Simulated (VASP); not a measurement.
# Si (a cell with a defect) in VASP: a series of runs, part 2 of 2

VASP 6.6.1. Earlier steps stand in the parts before.

## Step 3: Single point, PBE

INCAR reads:

```
  PREC = Accurate
  ENCUT = 400
  EDIFF = 1E-6
  ISMEAR = -1
  SIGMA = 0.01
  LREAL = False
  LASPH = True
  NELM = 120
  ALGO = Normal
  ISIF = 2
  LWAVE = False
  LCHARG = False
  GGA = PE
  NELECT = 122.0
  NBANDS = 81
  GGA_COMPAT = False
```

KPOINTS reads:

```
Automatic mesh
0
Gamma
  2 2 2
  0.5 0.5 0.5
```

POSCAR reads:

```
Si
1.0
   -5.4697269702      5.4697269702      5.4697269702
    5.4697269702     -5.4697269702      5.4697269702
    5.4697269702      5.4697269702     -5.4697269702
Si
30
Direct
    0.0007303929      0.0067036905      0.2505342411
    0.0004298760      0.2507285349      0.0059115505
    0.0021941314      0.4996262500      0.7478709594
    0.0025804501      0.7482733046      0.4992103784
    0.2477955769     -0.0013309281     -0.0016628598
    0.2497382048      0.2557207204      0.7488525806
    0.2493527305      0.7489591420      0.2550067420
    0.4938893611     -0.0066129793      0.7440127868
    0.5015574414      0.2670064373      0.4994429231
    0.5015207222      0.5001864864      0.2669798665
    0.4938019189      0.7441049145     -0.0070288081
    0.7485587600      0.0004812040      0.4992239690
    0.7541386367      0.2516586250      0.2512494151
    0.7485816668      0.4997337354      0.0002398717
    0.7347993683      0.7329889031      0.7324700251
   -0.0010936016     -0.0010972792      0.4995029698
    0.0126301877      0.2661178631      0.2654634859
   -0.0011262790      0.4998749258     -0.0014853904
   -0.0061447279      0.7480964410      0.7475139809
    0.2543441828      0.0063333337      0.2552338143
    0.2544582408      0.2557267756      0.0062650852
    0.2462340061      0.4999713323      0.7328778420
    0.2465737909      0.7330421842      0.4995113615
    0.5001960723      0.0009797214      0.0008007756
    0.4983017423      0.2503056249      0.7432818406
    0.4980811338      0.7438139953      0.2499228766
    0.7477830222     -0.0067030222      0.7487614569
    0.7452136115      0.2512161593      0.4994721400
    0.7452110088      0.5000771360      0.2509994187
    0.7477625950      0.7491548172     -0.0071309748
```

Potentials or basis: VASP PAW PBE potentials, release 64 (Si).

The run is started by

```console
> cat potpaw_PBE.64/Si/POTCAR > POTCAR
> mpirun -np 1 vasp_std > vasp.out
```

OUTCAR:

```text
PREC = Accurate
   ENCUT = 400
   EDIFF = 1E-6
   ISMEAR = -1
   LREAL = False
   LASPH = True
   NELM = 120
   ISIF = 2
   GGA = PE
   NELECT = 122.0

 ion  position               nearest neighbor table
   1  0.001  0.007  0.251-  17 2.38  20 2.39  16 2.39  30 2.43
   2  0.000  0.251  0.006-  17 2.38  18 2.39  21 2.39  27 2.42
   3  0.002  0.500  0.748-  22 2.36  28 2.38  19 2.38  18 2.38
   4  0.003  0.748  0.499-  23 2.36  19 2.38  29 2.38  16 2.39
   5  0.248  0.999  0.998-  24 2.38  19 2.39  20 2.39  21 2.39
   6  0.250  0.256  0.749-  22 2.38  25 2.39  16 2.39  21 2.42
   7  0.249  0.749  0.255-  23 2.38  18 2.39  26 2.39  20 2.42
   8  0.494  0.993  0.744-  23 2.38  24 2.39  27 2.39  25 2.42
   9  0.502  0.267  0.499-  28 2.36  25 2.38  20 2.38
  10  0.502  0.500  0.267-  29 2.36  26 2.38  21 2.38
  11  0.494  0.744  0.993-  22 2.38  24 2.39  30 2.39  26 2.42
  12  0.749  0.000  0.499-  16 2.38  28 2.39  26 2.39  27 2.39
  13  0.754  0.252  0.251-  17 2.36  28 2.38  29 2.38  24 2.38
  14  0.749  0.500  0.000-  18 2.38  29 2.39  30 2.39  25 2.39
  15  0.735  0.733  0.732-  19 2.36  27 2.38  30 2.38
  16  0.999  0.999  0.500-  12 2.38   4 2.39   1 2.39   6 2.39
  17  0.013  0.266  0.265-  13 2.36   2 2.38   1 2.38
  18  0.999  0.500  0.999-  14 2.38   3 2.38   7 2.39   2 2.39
  19  0.994  0.748  0.748-  15 2.36   4 2.38   3 2.38   5 2.39
  20  0.254  0.006  0.255-   9 2.38   1 2.39   5 2.39   7 2.42
  21  0.254  0.256  0.006-  10 2.38   2 2.39   5 2.39   6 2.42
  22  0.246  0.500  0.733-   3 2.36  11 2.38   6 2.38
  23  0.247  0.733  0.500-   4 2.36   8 2.38   7 2.38
  24  0.500  0.001  0.001-   5 2.38  13 2.38  11 2.39   8 2.39
  25  0.498  0.250  0.743-   9 2.38   6 2.39  14 2.39   8 2.42
  26  0.498  0.744  0.250-  10 2.38   7 2.39  12 2.39  11 2.42
  27  0.748  0.993  0.749-  15 2.38  12 2.39   8 2.39   2 2.42
  28  0.745  0.251  0.499-   9 2.36   3 2.38  13 2.38  12 2.39
  29  0.745  0.500  0.251-  10 2.36   4 2.38  13 2.38  14 2.39
  30  0.748  0.749  0.993-  15 2.38  14 2.39  11 2.39   1 2.43

  LATTYP: Found a body centered cubic cell.
 ALAT       =    10.9394539404

  Lattice vectors:

 A1 = (  -5.4697269702,   5.4697269702,   5.4697269702)
 A2 = (   5.4697269702,  -5.4697269702,   5.4697269702)
[... 189 lines left out ...]
   LHFCALC =     F    Hartree Fock is set to
   AEXX    =    0.0000 exact exchange contribution
   IVDW    =     0    specifies the selected vdW correction
   LEPSILON=     F    determine dielectric tensor
   LRPA    =     F    only Hartree local field effects (RPA)
 non-spin polarized calculation
  energy-cutoff  :      400.00
  volume of cell :      654.57
 maximum number of plane-waves:     11882
 NGX is ok and might be reduce to    64
   NGX = 31   NGY = 31   NGZ = 31

 number of electron     121.9999993 magnetization

 Free energy of the ion-electron system (eV)
  ---------------------------------------------------
  ext. energy  EPLUGINS =         0.00000000
  ---------------------------------------------------
  free energy    TOTEN  =      -146.86525936 eV

  energy without entropy =     -146.86525877  energy(sigma->0) =     -146.86525906

 E-fermi :   5.2736     XC(G=0):  -9.1523

 val. band max:        5.1424518629   @ k =   0.2500   0.2500   0.2500
 cond. band min:       5.4071698999   @ k =   0.2500   0.2500  -0.2500
 fundamental gap:      0.2647180370
 Fermi energy:         5.2735792799

 k-point     1 :       0.2500    0.2500    0.2500
  band No.  band energies     occupation
      1      -5.9631      2.00000
      2      -5.9618      2.00000
      3      -5.9325      2.00000
      4      -5.5434      2.00000
      5      -4.1802      2.00000
      6      -4.1498      2.00000
[... 293 lines left out ...]
     72       7.4401      0.00000
     73       7.4985      0.00000
 [bands above 73 left out]

------------------------ aborting loop because EDIFF is reached ----------------------------------------

  FORCE on cell =-STRESS in cart. coord.  units (eV):
  Direction    XX          YY          ZZ          XY          YZ          ZX
  --------------------------------------------------------------------------------------
  -------------------------------------------------------------------------------------
  Total        8.1290860      8.1208629      8.1253628     -1.4173094      1.4040469     -1.4275696
  in kB       19.8973558     19.8772283     19.8882425     -3.4691119      3.4366496     -3.4942256
  external PRESSURE =      19.8876089 kB  Pullay stress =       0.0000000 kB

 VOLUME and BASIS-vectors are now :
 -----------------------------------------------------------------------------
  energy-cutoff  :      400.00
  volume of cell :      654.57
      direct lattice vectors                 reciprocal lattice vectors
    -5.469726970  5.469726970  5.469726970     0.000000000  0.091412241  0.091412241
     5.469726970 -5.469726970  5.469726970     0.091412241  0.000000000  0.091412241
     5.469726970  5.469726970 -5.469726970     0.091412241  0.091412241  0.000000000

 POSITION                                       TOTAL-FORCE (eV/Angst)
 -----------------------------------------------------------------------------------
      1.40303      1.33768     -1.32969         0.016873     -0.046044      0.038129
      1.40140     -1.33673      1.34143         0.020061      0.053776     -0.032814
      6.81147      1.36983     -1.34583         0.062611     -0.086853     -0.051945
      6.80928     -1.34819      1.37642         0.063508     -0.060908     -0.085300
      9.56770      1.35356      1.35719         0.070991     -0.032798     -0.030273
      4.12874      4.06330     -1.33130         0.033926     -0.044085      0.053631
[... 22 lines left out ...]
      0.03208      2.71371      5.43849        -0.070663      0.092239      0.053131
      5.43834      5.42311      2.75701        -0.026946     -0.060046      0.037979
 -----------------------------------------------------------------------------------
    total drift:                                0.000002     -0.000235     -0.000073

  FREE ENERGIE OF THE ION-ELECTRON SYSTEM (eV)
  ---------------------------------------------------
  free  energy   TOTEN  =      -146.8652593595 eV

  energy  without entropy=     -146.8652587655  energy(sigma->0) =     -146.86525906
```

stdout:

```text
POSCAR found type information on POSCAR Si
 POSCAR found :  1 types and      30 ions
 scaLAPACK will be used
 -----------------------------------------------------------------------------
|                                                                             |
|                                                                             |
|     You have a (more or less) 'large supercell' and for larger cells it     |
|     might be more efficient to use real-space projection operators.         |
|     Therefore, try LREAL= Auto in the INCAR file.                           |
|     Mind: For very accurate calculation, you might also keep the            |
|     reciprocal projection scheme (i.e. LREAL=.FALSE.).                      |
|                                                                             |
 -----------------------------------------------------------------------------

 LDA part: xc-table for (Slater+PW92), standard interpolation
 POSCAR, INCAR and KPOINTS ok, starting setup
 FFT: planning ... GRIDC
 FFT: planning ... GRID_SOFT
 FFT: planning ... GRID
 WAVECAR not read
 entering main loop
 the old and the new charge density differ
 old charge density:   120.00000 new  122.00000
    0.174E+01
```

Wall time 5.9 min (1 thread of Oxide Virtual Turin-like, shared host); peak memory 0.52 GiB.

Results:

```yaml
Free_energy: -146.8653 eV
Largest_force: 0.131 eV/Å
```

Forces on the atoms (eV/Å):
```
Si   0.017 -0.046  0.038
Si   0.020  0.054 -0.033
Si   0.063 -0.087 -0.052
Si   0.064 -0.061 -0.085
Si   0.071 -0.033 -0.030
Si   0.034 -0.044  0.054
Si   0.043  0.073 -0.034
Si  -0.074 -0.033 -0.029
Si   0.067 -0.084 -0.013
Si   0.057 -0.005 -0.080
Si  -0.065 -0.033 -0.027
Si   0.042 -0.034 -0.063
Si   0.092 -0.071 -0.062
Si   0.031 -0.064 -0.034
Si   0.013 -0.074 -0.079
Si  -0.031  0.042  0.080
Si   0.008  0.087  0.080
Si  -0.034  0.064  0.027
Si  -0.075  0.066  0.055
Si   0.069  0.032  0.037
Si   0.063  0.030  0.037
Si  -0.086  0.020  0.077
Si  -0.076  0.072  0.011
Si  -0.072  0.025  0.032
Si  -0.017 -0.055  0.030
Si  -0.028  0.037 -0.055
Si  -0.030  0.025 -0.064
Si  -0.068  0.064  0.091
Si  -0.071  0.092  0.053
Si  -0.027 -0.060  0.038
```

Caveat: the cell carries a net charge on a neutralising background, which shifts energy and pressure; the cell is charged against a uniform background, so pressure and absolute levels hang on convention.
